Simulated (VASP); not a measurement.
# HfS2 with PBEsol: from relaxation to properties, part 3 of 7

How well does PBEsol reproduce what experiment finds for HfS2? The cell is relaxed first, and properties follow on it. The start is a computed cell from the Materials Project.

VASP 6.6.1; PBEsol; plane waves and PAW (Hf_pv, S).

So far, gap on the k-mesh (eV): step 2 (full relaxation (PBEsol)) 1.00. The relaxed cell has a = 3.590, c = 5.925 Å (conventional setting).

**6. Density of states (PBEsol)**

A density of states needs more k-points than a total energy; ISMEAR = -5 takes tetrahedra, and LORBIT projects the states on the PAW spheres. The mesh is finer than in the run before.

INCAR reads:

```
SYSTEM = HfS2
PREC = Accurate
ENCUT = 400
EDIFF = 1E-06
NELM = 100
ISMEAR = -5
SIGMA = 0.05
LREAL = .FALSE.
ALGO = Normal
GGA = PS
NBANDS = 24
LASPH = .TRUE.
LORBIT = 11
LWAVE = .FALSE.
LCHARG = .FALSE.
KPAR = 2
NEDOS = 2001
```

POSCAR reads:

```
HfS2
1.0
    3.5899628157      0.0000000000      0.0000000000
   -1.7949814079      3.1089989970      0.0000000000
    0.0000000000      0.0000000000      5.9246702216
Hf S
1 2
Direct
    0.0000000000      0.0000000000      0.0000000000
    0.6666666700      0.3333333300      0.7559749979
    0.3333333300      0.6666666700      0.2440250021
```

KPOINTS reads:

```
Automatic mesh
0
Gamma
11 11 6
0 0 0
```

The projector-augmented-wave data sets are Hf_pv and S (PBE family, release 64).

Started as:

```sh
mpirun -np 2 vasp_std
```

The log of the run:

```text
[... set-up lines as in an earlier step ...]
 entering main loop
       N       E                     dE             d eps       ncg     rms          rms(c)
DAV:   1     0.755756459696E+02    0.75576E+02   -0.89519E+03  4040   0.664E+02
DAV:   2    -0.211131168598E+02   -0.96689E+02   -0.92852E+02  5040   0.178E+02
DAV:   3    -0.256323578930E+02   -0.45192E+01   -0.44983E+01  5328   0.327E+01
DAV:   4    -0.256835366980E+02   -0.51179E-01   -0.51172E-01  4840   0.415E+00
DAV:   5    -0.256844521946E+02   -0.91550E-03   -0.91548E-03  5632   0.526E-01    0.524E+01
DAV:   6    -0.241807172046E+02    0.15037E+01   -0.26303E+00  4624   0.698E+00    0.373E+01
DAV:   7    -0.241314639083E+02    0.49253E-01   -0.11838E+00  5064   0.554E+00    0.336E+00
DAV:   8    -0.240692980408E+02    0.62166E-01   -0.22532E-01  4752   0.231E+00    0.154E+00
DAV:   9    -0.240647104943E+02    0.45875E-02   -0.27878E-02  5136   0.838E-01    0.667E-01
DAV:  10    -0.240650363021E+02   -0.32581E-03   -0.46897E-03  4848   0.286E-01    0.417E-01
DAV:  11    -0.240650815043E+02   -0.45202E-04   -0.12081E-04  5280   0.597E-02    0.129E-01
DAV:  12    -0.240650737058E+02    0.77986E-05   -0.35804E-05  4920   0.288E-02    0.239E-02
DAV:  13    -0.240650758131E+02   -0.21073E-05   -0.63945E-06  5192   0.105E-02    0.446E-03
DAV:  14    -0.240650759449E+02   -0.13182E-06   -0.68978E-07  4176   0.357E-03
   1 F= -.24065076E+02 E0= -.24065076E+02  d E =0.000000E+00
```

Run time: 41 s. Hardware: 2 MPI ranks of Intel Xeon Platinum 8375C at 2.90GHz (Ice Lake), shared host; peak memory 0.4 GiB; 79 s of CPU time.

OUTCAR, selected parts (step 6):

```text
   k-points           NKPTS =     84   k-points in BZ     NKDIM =     84   number of bands    NBANDS=     24

   NELECT =      22.0000    total number of electrons

 E-fermi :   3.2988

 k-point     1 :       0.0000    0.0000    0.0000
  band No.  band energies     occupation
    ...
      7       0.5113      2.00000
      8       0.5113      2.00000
      9       3.2483      2.00000
     10       3.2733      2.00000
     11       3.2733      2.00000
     12       5.2416      0.00000
     13       5.2416      0.00000
     14       5.8024      0.00000
     15       8.7764      0.00000
     16       8.7764      0.00000
    ...

  Total       -0.0500177     -0.0500177      0.0242821      0.0000000      0.0000000      0.0000000
  in kB       -1.2118798     -1.2118798      0.5883318      0.0000000      0.0000000      0.0000000
  external PRESSURE =      -0.6118093 kB  Pullay stress =       0.0000000 kB

 POSITION                                       TOTAL-FORCE (eV/Angst)
 -----------------------------------------------------------------------------------
      0.00000      0.00000      0.00000         0.000000      0.000000      0.000000
      1.79498      1.03633      4.47890        -0.000000      0.000000     -0.007047
     -0.00000      2.07267      1.44577         0.000000     -0.000000      0.007047
 -----------------------------------------------------------------------------------
    total drift:                               -0.000000      0.000000      0.000000

  FREE ENERGIE OF THE ION-ELECTRON SYSTEM (eV)
  ---------------------------------------------------
  free  energy   TOTEN  =       -24.0650759449 eV

  energy  without entropy=      -24.0650759449  energy(sigma->0) =      -24.06507594

[... 6 parts as in an earlier step ...]

[... 10 further parts left out ...]
```

Numbers from this step:

| Quantity | Value |
| --- | --- |
| irreducible k-points | 84 |
| free energy (TOTEN) | -24.07 eV |
| Fermi energy | 3.299 eV |
| pressure | -0.06118 GPa |
| valence top at k | 0.09091, 0, 0 |
| conduction bottom at k | 0.4545, 0, 0.5 |
| least direct gap at k | 0, 0.2727, 0.1667 |
| gap on the k-mesh | 0.9640 eV |
| least direct gap on the k-mesh | 1.811 eV |

The density of states has structure finer than the step of the table below, so its rows give means over 0.5 eV, whole bins alone (the curve runs from -12.0 to 8.29 eV). Peaks (eV: height): total -11.53: 7.74, -2.62: 8.33, -2.40: 5.81, 4.13: 6.00; S p -3.59: 1.34, -2.62: 3.21, -2.40: 2.28, -1.29: 1.54; Hf d -2.62: 1.91, 1.98: 1.62, 4.13: 4.25, 5.54: 2.04; Hf p -11.46: 0.298, -3.59: 0.281, -2.40: 0.325, 7.55: 0.310; Hf s -11.90: 0.0593, -4.26: 0.283, 4.13: 0.212, 7.55: 0.328.

States under -12.0 eV and over 8.3 eV are left out. Table of density of states by energy, zero at the valence-band top; means over each step; values in states/eV/cell:

```
energy (eV)   total      S p     Hf d     Hf p     Hf s      S s
      -11.5    4.60   0.0192    0.128    0.172   0.0117     3.01
      -11.0  0.0100   4.1e-5   4.7e-5   6.0e-4   1.5e-5  0.00667
      -10.5       0        0        0        0        0        0
      -10.0       0        0        0        0        0        0
       -9.5       0        0        0        0        0        0
       -9.0       0        0        0        0        0        0
       -8.5       0        0        0        0        0        0
       -8.0       0        0        0        0        0        0
       -7.5       0        0        0        0        0        0
       -7.0       0        0        0        0        0        0
       -6.5       0        0        0        0        0        0
       -6.0       0        0        0        0        0        0
       -5.5       0        0        0        0        0        0
       -5.0   0.516    0.153   0.0438  0.00272   0.0543  0.00645
       -4.5    1.72    0.532    0.143   0.0196    0.163   0.0340
       -4.0    2.03    0.647    0.207   0.0587    0.114   0.0524
       -3.5    3.19     1.11    0.351    0.207   0.0616   0.0501
       -3.0    2.01    0.734    0.333   0.0845   0.0337   0.0157
       -2.5    5.36     2.08    0.998    0.210   0.0310   0.0399
       -2.0    2.30    0.968    0.295    0.111   0.0174   0.0349
       -1.5    2.97     1.38    0.196    0.221   0.0143   0.0257
       -1.0    2.54     1.26    0.138    0.166  0.00485   0.0182
       -0.5    1.19    0.634   0.0507   0.0567  0.00125  0.00591
        0.0   0.216    0.125  0.00448  0.00811   3.1e-5   5.8e-4
        0.5       0        0        0        0        0        0
        1.0   0.277   0.0311    0.126  0.00154  0.00528  0.00260
        1.5    1.25    0.141    0.590  0.00947   0.0218   0.0115
        2.0    2.04    0.193     1.09   0.0150   0.0201   0.0105
        2.5    1.23    0.127    0.678   0.0105  0.00716  0.00309
        3.0    1.44    0.193    0.776  0.00964  0.00814  0.00707
        3.5    2.04    0.234     1.21   0.0109   0.0129  0.00818
        4.0    3.58    0.208     2.51  0.00972   0.0825  0.00895
        4.5   0.167  0.00632    0.120   3.5e-4  0.00575   2.3e-4
        5.0    1.28    0.115    0.567   0.0167  0.00334   0.0610
        5.5    3.23    0.366     1.46   0.0495   0.0154   0.0803
        6.0    1.67    0.173    0.656   0.0513   0.0285   0.0661
        6.5    2.07    0.180    0.701   0.0860   0.0800   0.0854
        7.0    1.39    0.138    0.231   0.0988   0.0946   0.0793
        7.5    3.13    0.370    0.465    0.237    0.261    0.157
        8.0    2.18    0.305    0.243    0.185    0.194    0.109
```

The gap on this mesh is 0.96 eV. In the top eV of the valence band the largest shares in the PAW spheres are S p 52 % and Hf p 5 %; in the lowest eV of the conduction band, Hf d 48 % and S p 11 %. The rest lies in smaller channels or between the spheres.

[end of part 3 of 7]

[Lines on the potential files, build, host, timing and source positions are cut from VASP's logs without a mark.]

[Logs are printed without paths, hosts, clocks, repeated set-up lines and the standing remarks that a program may print on its own settings, such as how far it seeks lower states.]

[Hosts, paths, dates, database ids (printed as entryN), source tags and the programs' standing remarks are cut or masked in the printed files.]

[A measured line is paired with the nearest computed mode of its activity, which favours agreement.]

[In band tables of VASP the shares of atoms and orbitals are scaled to a sum of 1 inside the atoms' spheres.]
